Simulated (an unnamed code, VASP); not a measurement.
# BaTe: VASP beside the unnamed code, part 2 of 2

Wanted: the spread between two codes on one cell, functional and k mesh. The cell is taken from a series of VASP runs on this material, whose earlier steps may have relaxed, scaled or displaced it; both programs get it as it stands.

VASP 6.6.1 and the unnamed code.

So far. Step 4 (Differences): Among the levels compared at these points, filled levels agree within 72 meV and empty ones within 83 meV.

## 5. VASP: band structure, LDA

Level of this step: LDA; plane waves and PAW (Ba_sv, Te) (VASP).

The same path points are solved in both programs, so levels can be compared one by one. The cell compared in this pair holds 81.97 Å³, against 85.24 Å³ for the pair before.

INCAR

```
SYSTEM = BaTe
PREC = Accurate
ENCUT = 350
EDIFF = 1E-06
NELM = 100
ISMEAR = 0
SIGMA = 0.03
LREAL = .FALSE.
ALGO = Normal
GGA = CA
NBANDS = 20
LORBIT = 11
LWAVE = .FALSE.
LCHARG = .FALSE.
KPAR = 4
LASPH = .TRUE.
```

POSCAR

```
BaTe
1.0
    0.0000000000      3.4477969688      3.4477969688
    3.4477969688      0.0000000000      3.4477969688
    3.4477969688      3.4477969688      0.0000000000
Ba Te
1 1
Direct
    0.0000000000      0.0000000000      0.0000000000
    0.5000000000      0.5000000000      0.5000000000
```

KPOINTS

```
Automatic mesh
0
Gamma
6 6 6
0 0 0
```

KPOINTS_OPT

```
Line mode
10
Line-mode
Reciprocal
  0.00000000   0.00000000   0.00000000 GAMMA
  0.50000000   0.00000000   0.50000000 X

  0.50000000   0.00000000   0.50000000 X
  0.50000000   0.25000000   0.75000000 W

  0.50000000   0.25000000   0.75000000 W
  0.37500000   0.37500000   0.75000000 K

  0.37500000   0.37500000   0.75000000 K
  0.00000000   0.00000000   0.00000000 GAMMA

  0.00000000   0.00000000   0.00000000 GAMMA
  0.50000000   0.50000000   0.50000000 L

  0.50000000   0.50000000   0.50000000 L
  0.62500000   0.25000000   0.62500000 U

  0.62500000   0.25000000   0.62500000 U
  0.50000000   0.25000000   0.75000000 W

  0.50000000   0.25000000   0.75000000 W
  0.50000000   0.50000000   0.50000000 L

  0.50000000   0.50000000   0.50000000 L
  0.37500000   0.37500000   0.75000000 K

  0.62500000   0.25000000   0.62500000 U
  0.50000000   0.00000000   0.50000000 X
```

PAW data sets: Ba_sv and Te (LDA family, release 64).

Command:

```bash
$ mpirun -np 4 vasp_std
```

Numbers of over 12 decimals in the logs are rounded to 6 here.

Log:

```text
[banner, memory and clock lines left out]
running    4 mpi-ranks, on    1 nodes
[...]
LDA part: xc-table for (Slater(with rela. corr.)+CA(PZ))
 , standard interpolation
 POSCAR, INCAR and KPOINTS ok, starting setup
[...]
entering main loop
       N       E                     dE             d eps       ncg     rms          rms(c)
DAV:   1     0.562226127452E+02    0.56223E+02   -0.47292E+03   640   0.487E+02
DAV:   2    -0.658729587186E+01   -0.62810E+02   -0.58176E+02   852   0.113E+02
DAV:   3    -0.970053939763E+01   -0.31132E+01   -0.30904E+01   816   0.240E+01
DAV:   4    -0.976757793871E+01   -0.67039E-01   -0.67003E-01   868   0.349E+00
[...]
DAV:  10    -0.961129036389E+01    0.24402E-04   -0.74504E-05   768   0.467E-02    0.169E-02
DAV:  11    -0.961129142446E+01   -0.10606E-05   -0.23532E-05   736   0.212E-02    0.136E-02
DAV:  12    -0.961129094277E+01    0.48169E-06   -0.77877E-06   688   0.112E-02
   1 F= -.96112909E+01 E0= -.96112909E+01  d E =-.922539E-16
 Start KPOINTS_OPT (optional k-point list driver)
k-point batch [1-16\100]
       N       E                     dE             ncg
DAV:   1    -0.678613738731E+03   -0.48954E+04      640
DAV:   2    -0.172536693922E+04   -0.10468E+04      816
DAV:   3    -0.177555258860E+04   -0.50186E+02      764
DAV:   4    -0.177690851201E+04   -0.13559E+01      916
DAV:   5    -0.177693695908E+04   -0.28447E-01      808
DAV:   6    -0.177693763996E+04   -0.68088E-03      892
DAV:   7    -0.177693766768E+04   -0.27719E-04      680
DAV:   8    -0.177693766891E+04   -0.12304E-05      564
DAV:   9    -0.177693766896E+04   -0.51740E-07      476
[...]
k-point batch [97-100\100]
       N       E                     dE             ncg
DAV:   1     0.433440319401E+04   -0.17862E+04      160
DAV:   2     0.409737610222E+04   -0.23703E+03      196
DAV:   3     0.408414548325E+04   -0.13231E+02      188
DAV:   4     0.408381553705E+04   -0.32995E+00      216
DAV:   5     0.408380231101E+04   -0.13226E-01      176
DAV:   6     0.408380177254E+04   -0.53847E-03      216
DAV:   7     0.408380174928E+04   -0.23257E-04      200
DAV:   8     0.408380174826E+04   -0.10251E-05      196
DAV:   9     0.408380174822E+04   -0.36001E-07      100
```

Hardware: 4 MPI ranks of AMD EPYC 7R43 (Zen 3), shared host.

OUTCAR, selected parts (step 5):

```text
  Total       -0.0093730     -0.0093730     -0.0093730      0.0000000      0.0000000     -0.0000000
  in kB       -0.1832037     -0.1832037     -0.1832037      0.0000000      0.0000000     -0.0000000
  external PRESSURE =      -0.1832037 kB  Pullay stress =       0.0000000 kB

 POSITION                                       TOTAL-FORCE (eV/Angst)
 -----------------------------------------------------------------------------------
      0.00000      0.00000      0.00000        -0.000000      0.000000      0.000000
      3.44780      3.44780      3.44780         0.000000     -0.000000     -0.000000
 -----------------------------------------------------------------------------------
    total drift:                               -0.000000      0.000000      0.000000

  FREE ENERGIE OF THE ION-ELECTRON SYSTEM (eV)
  ---------------------------------------------------
  free  energy   TOTEN  =        -9.6112909428 eV

  energy  without entropy=       -9.6112909428  energy(sigma->0) =       -9.61129094

[... 1 part as in an earlier step ...]

[... 2 further parts left out ...]
[key lines of the parts left out:]
E-fermi :   2.5423
```

The run ends at a pressure of -0.02 GPa.

## 6. The unnamed code: band structure, LDA

The same cell, functional (in two slightly different forms), mesh and smearing now go to the unnamed code, which takes its cutoff from its data sets.

The cell is taken from a series of VASP runs on this material, whose earlier steps may have relaxed, scaled or displaced it; both programs get it as it stands.

input.yaml

```yaml
crystal:
  lattice:
    - [0.0, 3.4477969688, 3.4477969688]
    - [3.4477969688, 0.0, 3.4477969688]
    - [3.4477969688, 3.4477969688, 0.0]
  atoms:
    - { symbol: Ba, position: [0.0, 0.0, 0.0] }
    - { symbol: Te, position: [0.5, 0.5, 0.5] }
hamiltonian:
  xc: lda
  pseudopotentials: { kind: paw }
kpoints:
  mp_grid: { grid: [6, 6, 6] }
  band_path:
    path:
      - [0.0, 0.0, 0.0]
      - [0.16667, 0.0, 0.16667]
      - [0.33333, 0.0, 0.33333]
      - [0.5, 0.0, 0.5]
      - [0.5, 0.08333, 0.58333]
      - [0.5, 0.19444, 0.69444]
      - [0.5, 0.25, 0.75]
      - [0.45833, 0.29167, 0.75]
      - [0.40278, 0.34722, 0.75]
      - [0.375, 0.375, 0.75]
      - [0.20833, 0.20833, 0.41667]
      - [0.08333, 0.08333, 0.16667]
      - [0.0, 0.0, 0.0]
      - [0.22222, 0.22222, 0.22222]
      - [0.38889, 0.38889, 0.38889]
      - [0.51389, 0.47222, 0.51389]
      - [0.55556, 0.38889, 0.55556]
      - [0.61111, 0.27778, 0.61111]
      - [0.61111, 0.25, 0.63889]
      - [0.56944, 0.25, 0.68056]
      - [0.51389, 0.25, 0.73611]
      - [0.5, 0.27778, 0.72222]
      - [0.5, 0.38889, 0.61111]
      - [0.5, 0.47222, 0.52778]
      - [0.48611, 0.48611, 0.52778]
      - [0.43056, 0.43056, 0.63889]
      - [0.38889, 0.38889, 0.72222]
      - [0.59722, 0.19444, 0.59722]
      - [0.55556, 0.11111, 0.55556]
      - [0.5, 0.0, 0.5]
    npoints: 1
scf:
  occupations: { method: gaussian, width: 0.03 }
  n_extra_bands: 7
output:
  forces: true
  stress: true
  eigenvalues: true
```

Command:

```bash
$ dft run input.yaml --threads 2 --pin off --max-ram 4608MiB --backend cpu --events-out ev --progress --plain --runs-dir out
```

Log:

```text
[...]
Crystal: 2 atoms, lattice volume = 81.970 Å³
Basis set: ecut = 420 eV, 1639 PW (Γ)
Bands: 20, of which v1, the nominal top of the filled ones, is band 13 counted from 1 (12 counted from 0)
Symmetry: 48 space group operations
[...]
k-points: 16 of 216
[...]
k-point 0: bands = [... 9 lower, -3.0925, 6.5952, 6.5952, 6.5952, 9.4783, 9.4783, 9.4783, 9.5172, ... 3 higher]
  k-point 1: bands = [... 9 lower, -2.8494, 5.7520, 6.2041, 6.2041, 9.5011, 9.8215, 9.8215, 10.6461, ... 3 higher]
  k-point 2: bands = [... 9 lower, -2.4131, 4.6791, 5.6485, 5.6485, 9.9133, 10.7113, 10.7113, 12.0802, ... 3 higher]
  k-point 15: bands = [... 9 lower, -2.6801, 5.4788, 5.5703, 5.8620, 9.0564, 11.1036, 11.4140, 12.0583, ... 3 higher]
[key lines of the parts left out:]
SCF converged after 6 iterations
Free energy (F): -12610.406426 eV
Fermi energy:    7.289395 eV
P = ⅓ Tr σ = -0.4350 GPa (-4.350 kbar)
```

Elapsed: 2.1 s, on 2 threads of Arm Neoverse V2, shared host; peak memory 0.32 GiB; 3.6 s of CPU time.

## 7. Side by side

What differs besides the data sets and the points named for the pairs above, as far as they apply: the two LDA forms differ slightly; the cutoff is 420 eV in the unnamed code and 350 eV in VASP; VASP's log shows a relativistic correction to its local exchange, the unnamed code's none. Total energies have different zeros and are not compared.

Both answers:

```
                     quantity  unnamed  VASP  difference
               pressure (GPa)   -0.44  -0.02       -0.42
gap over the path points (eV)   1.388  1.288      +0.100
```

Levels at points of the path, from each program's valence-band top (eV; 4 filled, then empty):

```
k (reciprocal lattice)                                 unnamed                                    VASP
     0.000 0.000 0.000     -9.69 0.00 0.00 0.00 2.88 2.88 2.88     -9.71 0.00 0.00 0.00 2.78 2.78 2.78
     0.167 0.000 0.167  -9.43 -1.18 -0.20 -0.20 2.35 3.45 3.74  -9.45 -1.24 -0.22 -0.22 2.26 3.39 3.67
     0.333 0.000 0.333  -9.33 -1.53 -0.34 -0.34 1.65 4.24 4.27  -9.35 -1.61 -0.38 -0.38 1.56 4.16 4.20
     0.500 0.000 0.500  -9.47 -1.08 -0.35 -0.35 1.39 4.57 4.74  -9.49 -1.15 -0.38 -0.38 1.29 4.45 4.66
     0.500 0.083 0.583  -9.41 -1.07 -0.64 -0.49 1.71 4.68 5.26  -9.43 -1.14 -0.68 -0.54 1.62 4.58 5.19
     0.500 0.194 0.694  -9.24 -1.23 -1.00 -0.80 2.77 4.15 4.87  -9.26 -1.29 -1.07 -0.87 2.72 4.14 4.78
     0.500 0.250 0.750  -9.21 -1.33 -0.92 -0.92 3.44 3.44 4.93  -9.23 -1.39 -0.99 -0.99 3.41 3.41 4.85
     0.458 0.292 0.750  -9.21 -1.32 -0.98 -0.85 2.96 3.98 5.01  -9.23 -1.39 -1.05 -0.92 2.91 3.97 4.93
     0.403 0.347 0.750  -9.22 -1.30 -1.02 -0.78 2.53 4.73 5.29  -9.24 -1.37 -1.09 -0.84 2.48 4.72 5.23
     0.375 0.375 0.750  -9.22 -1.30 -1.02 -0.77 2.48 5.00 5.21  -9.24 -1.36 -1.10 -0.83 2.41 4.99 5.16
```

Among the levels compared at these points, filled levels agree within 78 meV and empty ones within 118 meV.

## 8. VASP: band structure, LDA, spin-orbit coupling

Levels along a path test the potential and the projectors away from the mesh points. The cell compared in this pair holds 85.24 Å³, against 81.97 Å³ for the pair before.

Edit INCAR of step 5 so:

```diff
@@ -10,3 +10,8 @@
 GGA = CA
-NBANDS = 20
+LNONCOLLINEAR = .TRUE.
+MAGMOM = 0 0 0 0 0 0
+NBANDS = 28
+GGA_COMPAT = .FALSE.
+LASPH = .TRUE.
+LSORBIT = .TRUE.
 LORBIT = 11
@@ -15,2 +20 @@
 KPAR = 4
-LASPH = .TRUE.
```

POSCAR

```
BaTe
1.0
    0.0000000000      3.4930000000      3.4930000000
    3.4930000000      0.0000000000      3.4930000000
    3.4930000000      3.4930000000      0.0000000000
Ba Te
1 1
Direct
    0.0000000000      0.0000000000      0.0000000000
    0.5000000000      0.5000000000      0.5000000000
```

KPOINTS is that of step 5.

KPOINTS_OPT is that of step 5.

Command:

```bash
$ mpirun -np 4 vasp_ncl
```

Log:

```text
[... set-up lines as in an earlier step ...]
 entering main loop
       N       E                     dE             d eps       ncg     rms          rms(c)
DAV:   1     0.750006495348E+02    0.75001E+02   -0.49455E+03   896   0.697E+02
DAV:   2    -0.468722288474E+01   -0.79688E+02   -0.75460E+02  1156   0.158E+02
DAV:   3    -0.986915591847E+01   -0.51819E+01   -0.51489E+01  1228   0.413E+01
DAV:   4    -0.100683759298E+02   -0.19922E+00   -0.19891E+00  1336   0.713E+00
[...]
DAV:  11    -0.990340941801E+01   -0.28971E-04   -0.15935E-05  1012   0.214E-02    0.165E-02
DAV:  12    -0.990341307610E+01   -0.36581E-05   -0.19538E-06   880   0.796E-03    0.694E-03
DAV:  13    -0.990341317256E+01   -0.96460E-07   -0.14589E-07   524   0.244E-03
   1 F= -.99034132E+01 E0= -.99034132E+01  d E =-.367849E-17  mag=     0.0000    -0.0000     0.0000
 Start KPOINTS_OPT (optional k-point list driver)
k-point batch [1-16\100]
       N       E                     dE             ncg
DAV:   1    -0.456051447193E+03   -0.43393E+04      896
DAV:   2    -0.176157911293E+04   -0.13055E+04     1216
DAV:   3    -0.185043344921E+04   -0.88854E+02     1160
DAV:   4    -0.185332504034E+04   -0.28916E+01     1304
DAV:   5    -0.185334959280E+04   -0.24552E-01     1064
DAV:   6    -0.185335036007E+04   -0.76727E-03     1296
DAV:   7    -0.185335036310E+04   -0.30327E-05      976
DAV:   8    -0.185335036318E+04   -0.80600E-07      792
[...]
k-point batch [97-100\100]
       N       E                     dE             ncg
DAV:   1     0.421163989807E+04   -0.16628E+04      224
DAV:   2     0.391331898352E+04   -0.29832E+03      320
DAV:   3     0.389448313868E+04   -0.18836E+02      288
DAV:   4     0.389405196826E+04   -0.43117E+00      328
DAV:   5     0.389404789022E+04   -0.40780E-02      284
DAV:   6     0.389404773613E+04   -0.15409E-03      320
DAV:   7     0.389404773575E+04   -0.38080E-06      264
```

Parts of OUTCAR (step 8):

```text
  Total       -0.6666576     -0.6666576     -0.6666576      0.0000000      0.0000000      0.0000000
  in kB      -12.5310557    -12.5310557    -12.5310557      0.0000000      0.0000000      0.0000000
  external PRESSURE =     -12.5310557 kB  Pullay stress =       0.0000000 kB

 POSITION                                       TOTAL-FORCE (eV/Angst)
 -----------------------------------------------------------------------------------
      0.00000      0.00000      0.00000        -0.000000      0.000000     -0.000000
      3.49300      3.49300      3.49300         0.000000     -0.000000      0.000000
 -----------------------------------------------------------------------------------
    total drift:                                0.000000      0.000000      0.000000

  FREE ENERGIE OF THE ION-ELECTRON SYSTEM (eV)
  ---------------------------------------------------
  free  energy   TOTEN  =        -9.9034131726 eV

  energy  without entropy=       -9.9034131726  energy(sigma->0) =       -9.90341317

 magnetization (x)
# of ion       s       p       d       tot
------------------------------------------
    1        0.000   0.000   0.000   0.000
    2       -0.000   0.000   0.000  -0.000
--------------------------------------------------
tot         -0.000   0.000   0.000  -0.000

 magnetization (y)
# of ion       s       p       d       tot
------------------------------------------
    1        0.000   0.000   0.000   0.000
    2       -0.000   0.000   0.000  -0.000
--------------------------------------------------
tot         -0.000   0.000   0.000  -0.000

 magnetization (z)
# of ion       s       p       d       tot
------------------------------------------
    1        0.000   0.000  -0.000  -0.000
    2        0.000   0.000  -0.000   0.000
--------------------------------------------------
tot          0.000   0.000  -0.000   0.000

[... 1 part as in an earlier step ...]

[... 2 further parts left out ...]
[key lines of the parts left out:]
E-fermi :   2.5728
```

The run ends at a pressure of -1.25 GPa.

## 9. The unnamed code: band structure, LDA, spin-orbit coupling

The same cell, functional (in two slightly different forms), mesh and smearing now go to the unnamed code, which takes its cutoff from its data sets.

The cell is taken from a series of VASP runs on this material, whose earlier steps may have relaxed, scaled or displaced it; both programs get it as it stands.

Edit input.yaml of step 6 so:

```diff
@@ -2,5 +2,5 @@
   lattice:
-    - [0.0, 3.4477969688, 3.4477969688]
-    - [3.4477969688, 0.0, 3.4477969688]
-    - [3.4477969688, 3.4477969688, 0.0]
+    - [0.0, 3.493, 3.493]
+    - [3.493, 0.0, 3.493]
+    - [3.493, 3.493, 0.0]
   atoms:
@@ -10,3 +10,6 @@
   xc: lda
-  pseudopotentials: { kind: paw }
+  pseudopotentials: { kind: paw_fr }
+magnetization:
+  noncollinear: true
+  spin_orbit: true
 kpoints:
@@ -48,3 +51,3 @@
   occupations: { method: gaussian, width: 0.03 }
-  n_extra_bands: 7
+  n_extra_bands: 14
 output:
```

Command:

```bash
$ dft run input.yaml --threads 2 --pin off --max-ram 4608MiB --backend cpu --events-out ev --progress --plain --runs-dir out
```

Log:

```text
[...]
non-collinear run that drives no moment, with spin-orbit: no starting moment large enough to seed its density (crystal.atoms[].spin), no starting occupations that ask for one, no magnetisation constraint and no magnetic field, so the semilocal B_xc is pinned to zero
Crystal: 2 atoms, lattice volume = 85.237 Å³
Basis set: ecut = 420 eV, 1687 PW (Γ)
[...]
k-point 0: bands = [... 22 lower, 6.4604, 6.4604, 6.4604, 6.4604, 8.9440, 8.9440, 9.0607, 9.0607, ... 10 higher]
  k-point 1: bands = [... 22 lower, 5.7923, 5.7923, 6.0568, 6.0568, 9.0805, 9.0805, 9.4020, 9.4020, ... 10 higher]
  k-point 2: bands = [... 22 lower, 5.1461, 5.1461, 5.4977, 5.4977, 9.4768, 9.4768, 10.2618, 10.2618, ... 10 higher]
  k-point 15: bands = [... 22 lower, 5.2850, 5.2850, 5.5659, 5.5659, 8.6698, 8.6698, 10.6321, 10.6321, ... 10 higher]
[key lines of the parts left out:]
SCF converged after 7 iterations
Magnetization: |M| = 0.0000 μB,  M = (+0.0000, +0.0000, +0.0000) μB
Free energy (F): -12617.577028 eV
Fermi energy:    7.055278 eV
P = ⅓ Tr σ = -1.6336 GPa (-16.336 kbar)
```

It took 15 s on 2 threads; peak memory 0.55 GiB; 28 s of CPU time.

## 10. Comparison

What differs besides the data sets and the points named for the pairs above, as far as they apply: spin-orbit coupling enters by fully relativistic files in the unnamed code and inside the spheres in VASP; the data sets hold 26 valence electrons in the unnamed code (fully relativistic PAW (standard-fr) files) and 16 in VASP. Total energies have different zeros and are not compared.

Both answers:

```
                     quantity  unnamed  VASP  difference
               pressure (GPa)   -1.63  -1.25       -0.38
gap over the path points (eV)   1.190  1.094      +0.096
```

Levels at points of the path, from each program's valence-band top (eV; 6 filled, then empty):

```csv
k (reciprocal lattice),unnamed code,VASP
0.000 0.000 0.000,-0.89 -0.89 0.00 0.00 0.00 0.00 2.48 2.48 2.60 2.60 2.60 2.60,-0.87 -0.87 0.00 0.00 0.00 0.00 2.43 2.43 2.50 2.50 2.50 2.50
0.167 0.000 0.167,-1.54 -1.54 -0.65 -0.65 -0.20 -0.20 2.11 2.11 3.04 3.04 3.40 3.40,-1.58 -1.58 -0.67 -0.67 -0.22 -0.22 2.02 2.02 2.97 2.97 3.33 3.33
0.333 0.000 0.333,-1.84 -1.84 -0.88 -0.88 -0.35 -0.35 1.45 1.45 3.81 3.81 3.93 3.93,-1.89 -1.89 -0.90 -0.90 -0.38 -0.38 1.35 1.35 3.76 3.76 3.83 3.83
0.500 0.000 0.500,-1.46 -1.46 -0.88 -0.88 -0.35 -0.35 1.19 1.19 4.22 4.22 4.28 4.28,-1.50 -1.50 -0.91 -0.91 -0.38 -0.38 1.09 1.09 4.10 4.10 4.20 4.20
0.500 0.083 0.583,-1.48 -1.48 -1.02 -1.02 -0.57 -0.57 1.49 1.49 4.29 4.29 4.82 4.82,-1.52 -1.52 -1.07 -1.07 -0.61 -0.61 1.41 1.41 4.19 4.19 4.74 4.74
0.500 0.194 0.694,-1.69 -1.69 -1.18 -1.18 -0.98 -0.98 2.50 2.50 3.83 3.83 4.47 4.47,-1.73 -1.73 -1.24 -1.24 -1.04 -1.04 2.46 2.46 3.81 3.81 4.38 4.38
0.500 0.250 0.750,-1.75 -1.75 -1.14 -1.14 -1.08 -1.08 3.09 3.09 3.21 3.21 4.53 4.53,-1.79 -1.79 -1.20 -1.20 -1.15 -1.15 3.06 3.06 3.18 3.18 4.44 4.44
0.458 0.292 0.750,-1.74 -1.74 -1.19 -1.19 -1.02 -1.02 2.68 2.68 3.67 3.67 4.61 4.61,-1.78 -1.78 -1.25 -1.25 -1.08 -1.08 2.64 2.64 3.65 3.65 4.52 4.52
0.403 0.347 0.750,-1.73 -1.73 -1.24 -1.24 -0.93 -0.93 2.28 2.28 4.38 4.38 4.87 4.87,-1.77 -1.77 -1.31 -1.31 -0.99 -0.99 2.22 2.22 4.36 4.36 4.79 4.79
0.375 0.375 0.750,-1.73 -1.73 -1.25 -1.25 -0.92 -0.92 2.23 2.23 4.62 4.62 4.83 4.83,-1.77 -1.77 -1.32 -1.32 -0.98 -0.98 2.17 2.17 4.60 4.60 4.77 4.77
```

Among the levels compared at these points, filled levels agree within 78 meV and empty ones within 119 meV.

## 11. What the set-up changes

Further runs change the set-up of one program: the unnamed code's method, potentials or start, or VASP's data sets, cutoff or form of LDA. The table gives the unnamed code less VASP for each quantity, since a change that brings one quantity closer may part another.

| run | pressure (GPa) | gap over the path points (eV) |
| --- | --- | --- |
| as above | -0.38 | 0.096 |
| unnamed code's all-electron LAPW method | -0.37 | 0.096 |

The further unnamed-code run took 45 s on 2 threads of Arm Neoverse V2, shared host.

## 12. Outcome

```yaml
difference_in_gap_over_the_path_points_band_structure_r2scan: 0.079 eV
difference_in_gap_over_the_path_points_band_structure_lda: 0.10 eV
difference_in_gap_over_the_path_points_band_structure_lda_spin_orbit_coupling: 0.096 eV
```

**Reading.** The difference in gap over the path points is 0.10 eV (band structure, LDA), beyond the 0.08 eV picked in this series as the mark of a large difference. For band structure, LDA, spin-orbit coupling, no further run moves any of the tabulated differences by more than a quarter of its size. 2 further runs of this series are not shown here. How closely two codes agree says nothing of how well the functional describes the real material.

[Lines on the potential files, build, host, timing and source positions are cut from VASP's logs without a mark.]

[Logs are printed without paths, hosts, clocks, repeated set-up lines and the standing remarks that a program may print on its own settings, such as how far it seeks lower states.]

[Hosts, paths, dates, database ids (printed as entryN), source tags and the programs' standing remarks are cut or masked in the printed files.]
